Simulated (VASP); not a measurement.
# GaH (Fm-3m) in VASP: notebook

Runs on GaH. Level: PBE. Tasks: single point, relaxation of cell and atoms.

Program: VASP 6.6.1. These are calculated values, not measurements. Logs are shortened: lines on timing, memory, paths and dates and some standing lists are left out, and cuts for length are marked.

### 1 The cell of the first run

It takes space group Fm-3m (No. 225, cubic). The conventional cell has a = 4.539 Å, b = 4.539 Å, c = 4.539 Å, α = 90.00°, β = 90.00°, γ = 90.00°. Within 3.0 Å of Ga (site symmetry m-3m) lie 6 H at 2.27 Å. Within 3.0 Å of H (site symmetry m-3m) lie 6 Ga at 2.27 Å.

### 2 Single point, PBE

INCAR reads:

```
SYSTEM = GaH
PREC     = Accurate       ! precision mode
ENCUT    = 520            ! plane-wave cutoff, eV
EDIFF    = 1E-6           ! SCF threshold, eV
ISMEAR   = 0              ! smearing method
SIGMA    = 0.1            ! smearing width, eV
LREAL    = .FALSE.        ! projectors in reciprocal space
LASPH    = .TRUE.         ! aspherical terms in the spheres
NELM     = 80             ! most SCF steps
ALGO     = Normal         ! electronic algorithm
ISIF     = 2              ! what is computed and relaxed
LWAVE    = .FALSE.        ! write WAVECAR
LCHARG   = .FALSE.        ! write CHGCAR
GGA      = PE             ! functional
NBANDS   = 14             ! bands
```

KPOINTS reads:

```
Automatic mesh
0
G
  10 10 10
  0 0 0
```

POSCAR reads:

```
GaH
1.0
    0.0000000000      2.2693701065      2.2693701065
    2.2693701065      0.0000000000      2.2693701065
    2.2693701065      2.2693701065      0.0000000000
Ga H
1 1
Direct
    0.0000000000      0.0000000000      0.0000000000
    0.5000000000      0.5000000000      0.5000000000
```

Potentials or basis: VASP PAW PBE potentials, release 64 (Ga_d, H).

On the command line:

```console
cat potpaw_PBE.64/Ga_d/POTCAR potpaw_PBE.64/H/POTCAR > POTCAR
mpirun -np 1 vasp_std > vasp.out
```

OUTCAR:

```text
SYSTEM = GaH
   PREC = Accurate
   ENCUT = 520
   EDIFF = 1E-6
   ISMEAR = 0
   LREAL = .FALSE.
   LASPH = .TRUE.
   NELM = 80
   ISIF = 2
   GGA = PE

 ion  position               nearest neighbor table
   1  0.000  0.000  0.000-
   2  0.500  0.500  0.500-

  LATTYP: Found a face centered cubic cell.
 ALAT       =     4.5387402130

  Lattice vectors:

 A1 = (   0.0000000000,   2.2693701065,   2.2693701065)
 A2 = (   2.2693701065,   0.0000000000,   2.2693701065)
 A3 = (   2.2693701065,   2.2693701065,   0.0000000000)

Analysis of symmetry for initial positions (statically):
=====================================================================
 Subroutine PRICEL returns:
 Original cell was already a primitive cell.

 Routine SETGRP: Setting up the symmetry group for a
 face centered cubic supercell.

 Subroutine GETGRP returns: Found 48 space group operations
 (whereof 48 operations were pure point group operations)
 out of a pool of 48 trial point group operations.

The static configuration has the point symmetry O_h .

Analysis of symmetry for dynamics (positions and initial velocities):
=====================================================================
 Subroutine PRICEL returns:
 Original cell was already a primitive cell.

 Routine SETGRP: Setting up the symmetry group for a
 face centered cubic supercell.

 Subroutine GETGRP returns: Found 48 space group operations
 (whereof 48 operations were pure point group operations)
 out of a pool of 48 trial point group operations.

The dynamic configuration has the point symmetry O_h .

 Subroutine INISYM returns: Found 48 space group operations
 (whereof 48 operations are pure point group operations),
 and found     1 'primitive' translations

----------------------------------------------------------------------------------------

                                     Primitive cell

  volume of cell :      23.3747

  direct lattice vectors                    reciprocal lattice vectors
     0.000000000  2.269370106  2.269370106    -0.220325454  0.220325454  0.220325454
     2.269370106  0.000000000  2.269370106     0.220325454 -0.220325454  0.220325454
     2.269370106  2.269370106  0.000000000     0.220325454  0.220325454 -0.220325454

  length of vectors
     3.209373983  3.209373983  3.209373983     0.381614881  0.381614881  0.381614881

  position of ions in fractional coordinates (direct lattice)
     0.000000000  0.000000000  0.000000000
     0.500000000  0.500000000  0.500000000

  ion indices of the primitive-cell ions
   primitive index   ion index
                 1           1
                 2           2

----------------------------------------------------------------------------------------

 KPOINTS: Automatic mesh

Automatic generation of k-mesh.
 Grid dimensions read from file:
 generate k-points for:   10   10   10

 Generating k-lattice:

  Cartesian coordinates                     Fractional coordinates (reciprocal lattice)
    -0.022032545  0.022032545  0.022032545     0.100000000  0.000000000  0.000000000
     0.022032545 -0.022032545  0.022032545     0.000000000  0.100000000  0.000000000
     0.022032545  0.022032545 -0.022032545     0.000000000  0.000000000  0.100000000

  Length of vectors
     0.038161488  0.038161488  0.038161488

  Shift w.r.t. Gamma in fractional coordinates (k-lattice)
     0.000000000  0.000000000  0.000000000

 Subroutine IBZKPT returns following result:
 ===========================================

 Found     47 irreducible k-points:

 Following reciprocal coordinates:
            Coordinates               Weight
  0.000000  0.000000  0.000000      1.000000
  0.100000  0.000000  0.000000      8.000000
  0.200000  0.000000  0.000000      8.000000
  0.300000  0.000000  0.000000      8.000000
  0.400000  0.000000  0.000000      8.000000
  0.500000  0.000000  0.000000      4.000000
[... 16 lines left out ...]
  0.300000  0.300000  0.000000      6.000000
  0.400000  0.300000  0.000000     24.000000
 [... further k-points ...]
   k-points           NKPTS =     47   k-points in BZ     NKDIM =     47   number of bands    NBANDS=     14
   number of dos      NEDOS =    301   number of ions     NIONS =      2
   total plane-waves  NPLWV =  13824
   dimension x,y,z NGX =    24 NGY =   24 NGZ =   24
   dimension x,y,z NGXF=    48 NGYF=   48 NGZF=   48
   ions per type =               1   1
   NGX,Y,Z   is equivalent  to a cutoff of  12.43, 12.43, 12.43 a.u.
   NGXF,Y,Z  is equivalent  to a cutoff of  24.86, 24.86, 24.86 a.u.
 SYSTEM =  GaH
   PREC   = accura    normal or accurate (medium, high low for compatibility)
   ISTART =      0    job   : 0-new  1-cont  2-samecut
   ICHARG =      2    charge: 1-file 2-atom 10-const
   ISPIN  =      1    spin polarized calculation?
   LNONCOLLINEAR =      F non collinear calculations
   LSORBIT =      F    spin-orbit coupling
   LASPH  =      T    aspherical Exc in radial PAW
   ENCUT  =  520.0 eV  38.22 Ry    6.18 a.u.   5.97  5.97  5.97*2*pi/ulx,y,z
   NELM   =     80;   NELMIN=  2; NELMDL= -5     # of ELM steps
   EDIFF  = 0.1E-05   stopping-criterion for ELM
   LREAL  =      F    real-space projection
   EDIFFG = 0.1E-04   stopping-criterion for IOM
   NSW    =      0    number of steps for IOM
   IBRION =     -1    ionic relax: 0-MD 1-quasi-New 2-CG
   NFREE  =      0    steps in history (QN), initial steepest desc. (CG)
   ISIF   =      2    stress and relaxation
   ISYM   =      2    0-nonsym 1-usesym 2-fastsym
   POTIM  = 0.5000    time-step for ionic-motion
   TEBEG  =    0.0;   TEEND  =   0.0 temperature during run
   PSTRESS=    0.0 pullay stress
   NELECT =      14.0000    total number of electrons
   NUPDOWN=      -1.0000    fix difference up-down
   EMIN   =  10.00;   EMAX   =-10.00  energy-range for DOS
   EFERMI =   0.00;   METHOD = LEGACY
   ISMEAR =     0;   SIGMA  =   0.10  broadening in eV -4-tet -1-fermi 0-gaus
   EFERMI_NEDOS =   21; number of points for ismear=-14 and -15
   IALGO  =     38    algorithm
   IMIX   =      4    mixing-type and parameters
     AMIX     =   0.40;   BMIX     =  1.00
     AMIX_MAG =   1.60;   BMIX_MAG =  1.00
  volume/ion in A,a.u.               =      11.69        78.87
  Fermi-wavevector in a.u.,A,eV,Ry     =   1.379967  2.607760 25.909713  1.904310
  Thomas-Fermi vector in A             =   2.504888
   LORBIT       =      0    0 simple, 1 ext, 2 COOP (PROOUT), +10 PAW based schemes
   GGA     = PE    functional components
   LHFCALC =     F    Hartree Fock is set to
   AEXX    =    0.0000 exact exchange contribution
   IVDW    =     0    specifies the selected vdW correction
   LEPSILON=     F    determine dielectric tensor
   LRPA    =     F    only Hartree local field effects (RPA)
 non-spin polarized calculation
 Gauss-broadening in eV      SIGMA  =   0.10
  energy-cutoff  :      520.00
  volume of cell :       23.37
 maximum number of plane-waves:       639
   NGX = 11   NGY = 11   NGZ = 11

 number of electron      13.9999989 magnetization

 Free energy of the ion-electron system (eV)
  ---------------------------------------------------
  ext. energy  EPLUGINS =         0.00000000
  ---------------------------------------------------
  free energy    TOTEN  =        -5.30762397 eV

  energy without entropy =       -5.30243619  energy(sigma->0) =       -5.30503008

 E-fermi :   4.7288     XC(G=0): -10.6824

 val. band max:        4.6472153109   @ k =  -0.3000   0.4000   0.2000
 cond. band min:       4.7518294672   @ k =   0.3000   0.1000   0.0000
 fundamental gap:      0.1046141562
 Fermi energy:         4.7288342652

 k-point     1 :       0.0000    0.0000    0.0000
  band No.  band energies     occupation
      1     -10.2080      2.00000
      2     -10.2080      2.00000
      3     -10.2080      2.00000
      4     -10.1409      2.00000
      5     -10.1409      2.00000
      6      -6.7597      2.00000
      7       9.7410      0.00000
      8      13.7666      0.00000
      9      13.7667      0.00000
     10      13.7667      0.00000
     11      18.3049      0.00000
     12      18.3049      0.00000
     13      18.3049      0.00000
     14      18.9734      0.00000

 k-point     2 :       0.1000    0.0000    0.0000
  band No.  band energies     occupation
      1     -10.2094      2.00000
      2     -10.2013      2.00000
      3     -10.2013      2.00000
      4     -10.1419      2.00000
      5     -10.1419      2.00000
      6      -6.5425      2.00000
      7       8.8167      0.00000
      8      12.9656      0.00000
      9      13.4897      0.00000
     10      13.4897      0.00000
     11      17.5616      0.00000
     12      18.9112      0.00000
     13      18.9113      0.00000
     14      21.2347      0.00000

 k-point     3 :       0.2000    0.0000    0.0000
  band No.  band energies     occupation
      1     -10.2151      2.00000
      2     -10.1925      2.00000
      3     -10.1925      2.00000
      4     -10.1355      2.00000
      5     -10.1355      2.00000
      6      -5.8888      2.00000
      7       6.4783      0.00000
      8      11.8920      0.00000
      9      12.9834      0.00000
     10      12.9834      0.00000
     11      17.6308      0.00000
     12      18.8391      0.00000
     13      18.8391      0.00000
     14      20.9253      0.00000
[... 324 lines left out ...]
 k-point    23 :       0.3000    0.3000    0.0000
  band No.  band energies     occupation
      1     -10.2673      2.00000
      2     -10.2534      2.00000
      3     -10.1122      2.00000
      4     -10.1122      2.00000
      5     -10.1025      2.00000
      6      -4.1205      2.00000
      7       6.1053      0.00000
      8       8.1428      0.00000
      9       9.2541      0.00000
     10       9.2541      0.00000
     11      12.9442      0.00000
     12      23.0145      0.00000
     13      25.4119      0.00000
     14      25.4119      0.00000

 k-point    24 :       0.4000    0.3000    0.0000
  band No.  band energies     occupation
      1     -10.2794      2.00000
      2     -10.2686      2.00000
      3     -10.1132      2.00000
      4     -10.0985      2.00000
      5     -10.0787      2.00000
      6      -3.0392      2.00000
      7       4.7576      0.68379
      8       6.2982      0.00000
      9       8.8731      0.00000
     10       8.9576      0.00000
     11      13.6361      0.00000
     12      23.3836      0.00000
     13      24.3645      0.00000
     14      25.9964      0.00000

 [... further k-points ...]

------------------------ aborting loop because EDIFF is reached ----------------------------------------

  FORCE on cell =-STRESS in cart. coord.  units (eV):
  Direction    XX          YY          ZZ          XY          YZ          ZX
  --------------------------------------------------------------------------------------
  -------------------------------------------------------------------------------------
  Total       -0.0179926     -0.0179926     -0.0179926      0.0000000      0.0000000     -0.0000000
  in kB       -1.2332687     -1.2332687     -1.2332687      0.0000000      0.0000000     -0.0000000
  external PRESSURE =      -1.2332687 kB  Pullay stress =       0.0000000 kB

 VOLUME and BASIS-vectors are now :
 -----------------------------------------------------------------------------
  energy-cutoff  :      520.00
  volume of cell :       23.37
      direct lattice vectors                 reciprocal lattice vectors
     0.000000000  2.269370106  2.269370106    -0.220325454  0.220325454  0.220325454
     2.269370106  0.000000000  2.269370106     0.220325454 -0.220325454  0.220325454
     2.269370106  2.269370106  0.000000000     0.220325454  0.220325454 -0.220325454

 POSITION                                       TOTAL-FORCE (eV/Angst)
 -----------------------------------------------------------------------------------
      0.00000      0.00000      0.00000         0.000000      0.000000     -0.000000
      2.26937      2.26937      2.26937        -0.000000     -0.000000      0.000000
 -----------------------------------------------------------------------------------
    total drift:                                0.000000     -0.000000     -0.000000

  FREE ENERGIE OF THE ION-ELECTRON SYSTEM (eV)
  ---------------------------------------------------
  free  energy   TOTEN  =        -5.3076239715 eV

  energy  without entropy=       -5.3024361861  energy(sigma->0) =       -5.30503008
```

It took 7.9 s on 1 thread of Intel Xeon 6975P-C, shared host; peak memory 0.14 GiB.

What came out:

| Item | Value |
| --- | --- |
| Free energy | -5.3076 eV |
| Pressure | -0.1 GPa |
| Band gap on the k mesh | zero (band 7 reaches 9.74 eV, above the bottom of band 8 at 2.65 eV) |

### 3 Relaxation of cell and atoms, PBE

This run uses another cell than the first one, of 5.45 Å³/atom, 0.466 times its volume.

INCAR reads:

```
SYSTEM = GaH
ALGO = Normal
EDIFF = 1E-7
EDIFFG = -0.05
ENCUT = 600
GGA = PE
IBRION = 2
ISIF = 3
ISMEAR = 0
LASPH = .TRUE.
LCHARG = .FALSE.
LREAL = .FALSE.
LWAVE = .FALSE.
NELM = 100
NSW = 80
PREC = Accurate
SIGMA = 0.1
```

KPOINTS reads:

```
k-points
0
G
  10 10 10
  0 0 0
```

POSCAR reads:

```
GaH
1.0
    0.0000000000      1.7598710647      1.7598710647
    1.7598710647      0.0000000000      1.7598710647
    1.7598710647      1.7598710647      0.0000000000
Ga H
1 1
Direct
    0.0000000000      0.0000000000      0.0000000000
    0.5000000000      0.5000000000      0.5000000000
```

Potentials or basis: VASP PAW PBE potentials, release 64 (Ga_d, H).

On the command line:

```console
cat potpaw_PBE.64/Ga_d/POTCAR potpaw_PBE.64/H/POTCAR > POTCAR
mpirun -np 1 vasp_std > vasp.out
```

OUTCAR:

```text
SYSTEM = GaH
   EDIFF = 1E-7
   EDIFFG = -0.05
   ENCUT = 600
   GGA = PE
   IBRION = 2
   ISIF = 3
   ISMEAR = 0
   LASPH = .TRUE.
   LREAL = .FALSE.
   NELM = 100
   NSW = 80
   PREC = Accurate

 ion  position               nearest neighbor table
   1  0.000  0.000  0.000-   2 1.76   2 1.76   2 1.76   2 1.76   2 1.76   2 1.76
   2  0.500  0.500  0.500-   1 1.76   1 1.76   1 1.76   1 1.76   1 1.76   1 1.76

  LATTYP: Found a face centered cubic cell.
 ALAT       =     3.5197421294

  Lattice vectors:

 A1 = (   0.0000000000,   1.7598710647,   1.7598710647)
 A2 = (   1.7598710647,   0.0000000000,   1.7598710647)
 A3 = (   1.7598710647,   1.7598710647,   0.0000000000)

Analysis of symmetry for initial positions (statically):
=====================================================================
 Subroutine PRICEL returns:
 Original cell was already a primitive cell.

[... 161 lines left out ...]

 number of electron      14.0000009 magnetization

 Free energy of the ion-electron system (eV)
  ---------------------------------------------------
  ext. energy  EPLUGINS =         0.00000000
  ---------------------------------------------------
  free energy    TOTEN  =        -1.54684303 eV

  energy without entropy =       -1.54319879  energy(sigma->0) =       -1.54502091

 E-fermi :  14.4868     XC(G=0): -14.8534

 val. band max:       14.4350118660   @ k =   0.4000   0.3000   0.0000
 cond. band min:      14.5141326121   @ k =  -0.3000   0.3000   0.1000
 fundamental gap:      0.0791207461
 Fermi energy:        14.4867941312
[... 824 lines left out ...]
--------------------------------------- Ionic step        5  -------------------------------------------

 number of electron      13.9999990 magnetization

 Free energy of the ion-electron system (eV)
  ---------------------------------------------------
  ext. energy  EPLUGINS =         0.00000000
  ---------------------------------------------------
  free energy    TOTEN  =        -5.27217486 eV

  energy without entropy =       -5.26798333  energy(sigma->0) =       -5.27007910

 E-fermi :   4.9667     XC(G=0): -10.8056

 val. band max:        4.9441713874   @ k =  -0.3000   0.5000   0.2000
 cond. band min:       5.0118352019   @ k =   0.3000   0.1000   0.0000
 fundamental gap:      0.0676638145
 Fermi energy:         4.9666866782
[... 365 lines left out ...]
  FREE ENERGIE OF THE ION-ELECTRON SYSTEM (eV)
  ---------------------------------------------------
  free  energy   TOTEN  =        -5.2721748645 eV

  energy  without entropy=       -5.2679833346  energy(sigma->0) =       -5.27007910

 reached required accuracy - stopping structural energy minimisation
```

OSZICAR:

```text
N       E                     dE             d eps       ncg     rms          rms(c)
DAV:   1     0.363522128680E+02    0.36352E+02   -0.82131E+03  1229   0.293E+03
[... 52 lines left out ...]
DAV:   1    -0.542520023221E+01   -0.15527E+00   -0.19100E+00  1214   0.271E+01    0.226E+00
DAV:   2    -0.530277247210E+01    0.12243E+00   -0.23818E-01  1259   0.112E+01    0.100E+00
DAV:   3    -0.527587864583E+01    0.26894E-01   -0.25902E-02  1238   0.333E+00    0.260E-01
DAV:   4    -0.527220854584E+01    0.36701E-02   -0.20424E-03  1155   0.784E-01    0.186E-02
DAV:   5    -0.527217808175E+01    0.30464E-04   -0.67495E-05  1309   0.145E-01    0.974E-03
DAV:   6    -0.527217478268E+01    0.32991E-05   -0.28860E-06  1106   0.212E-02    0.124E-03
DAV:   7    -0.527217490262E+01   -0.11994E-06   -0.40668E-07  1100   0.985E-03    0.379E-04
DAV:   8    -0.527217486445E+01    0.38168E-07   -0.25184E-08   559   0.274E-03
   5 F= -.52721749E+01 E0= -.52700791E+01  d E =-.372533E+01
```

Wall time 25 s (1 thread of Intel Xeon 6975P-C, shared host); peak memory 0.13 GiB.

Results:

```
Free energy                            : -5.2722 eV
Relaxed volume                         : 11.39 Å³/atom
Relaxed cell                           : a = 3.182 Å, b = 3.182 Å, c = 3.182 Å, α = 60.00°, β = 60.00°, γ = 60.00°
Space group after relaxing (to 0.05 Å) : Fm-3m (No. 225)
Energy gained by relaxing              : 1862.7 meV/atom
Ionic steps                            : 5
Pressure after relaxing                : 0.1 GPa
Band gap on the k mesh                 : zero (band 7 reaches 10.15 eV, above the bottom of band 8 at 2.78 eV)
```

Step by step:
| step | energy change (eV) | largest force (eV/Å) | pressure (GPa) | volume (Å³) |
| --- | --- | --- | --- | --- |
| 1 | 0.0000 | 0.0000 | 200.34 | 10.90 |
| 2 | -3.6954 | 0.0000 | -3.08 | 25.58 |
| 3 | -3.6914 | 0.0000 | 5.56 | 20.74 |
| 4 | -3.7231 | 0.0000 | -1.05 | 23.53 |
| 5 | -3.7253 | 0.0000 | 0.14 | 22.79 |

Final structure:
```
CELL_PARAMETERS angstrom
0.00000 2.25018 2.25018
2.25018 0.00000 2.25018
2.25018 2.25018 0.00000
ATOMIC_POSITIONS crystal
Ga 0.00000 0.00000 0.00000
H 0.50000 0.50000 0.50000
```

Caveat: the volume moved by over 15 % at a fixed basis, so the end points are rough.

### 4 Single point, PBE

This run uses another cell than the first one, of 11.58 Å³/atom, 0.991 times its volume.

INCAR reads:

```
SYSTEM = GaH
ALGO = Normal
EDIFF = 1E-6
ENCUT = 520
GGA = PE
ISIF = 2
ISMEAR = 0
LASPH = .True.
LCHARG = .False.
LREAL = .False.
LWAVE = .False.
NBANDS = 14
NELM = 60
PREC = Accurate
SIGMA = 0.1
```

KPOINTS reads:

```
k-points
0
Gamma
  16 16 16
  0 0 0
```

POSCAR reads:

```
GaH
1.0
    0.0000000000      2.2624836498      2.2624836498
    2.2624836498      0.0000000000      2.2624836498
    2.2624836498      2.2624836498      0.0000000000
Ga H
1 1
Direct
    0.0000000000      0.0000000000      0.0000000000
    0.5000000000      0.5000000000      0.5000000000
```

On the command line:

```console
cat potpaw_PBE.64/Ga_d/POTCAR potpaw_PBE.64/H/POTCAR > POTCAR
mpirun -np 1 vasp_std > vasp.out
```

Run time: 18 s. Hardware: 1 thread of Intel Xeon 6975P-C, shared host; peak memory 0.17 GiB.

It converged, with:

```yaml
Free_energy: -5.3221 eV
Pressure: 0.0 GPa
Band_gap_on_the_k_mesh: zero (band 7 reaches 9.87 eV, above the bottom of band 8 at 2.80 eV)
```

Levels at points of the mesh, in eV from the Fermi level:
```tsv
k point	band 3	band 4	band 5	band 6	band 7	band 8	band 9	band 10	band 11	band 12
(0.00, 0.00, 0.00)	-14.87	-14.80	-14.80	-11.50	5.13	9.18	9.18	9.18	13.71	13.71
(0.50, 0.00, 0.00)	-14.87	-14.73	-14.73	-6.53	-5.43	6.01	7.74	7.74	11.33	11.33
(0.50, 0.50, 0.00)	-14.74	-14.71	-14.71	-5.11	-2.69	0.84	3.38	3.38	7.25	22.82
```

(Continued in part 2 of 2.)
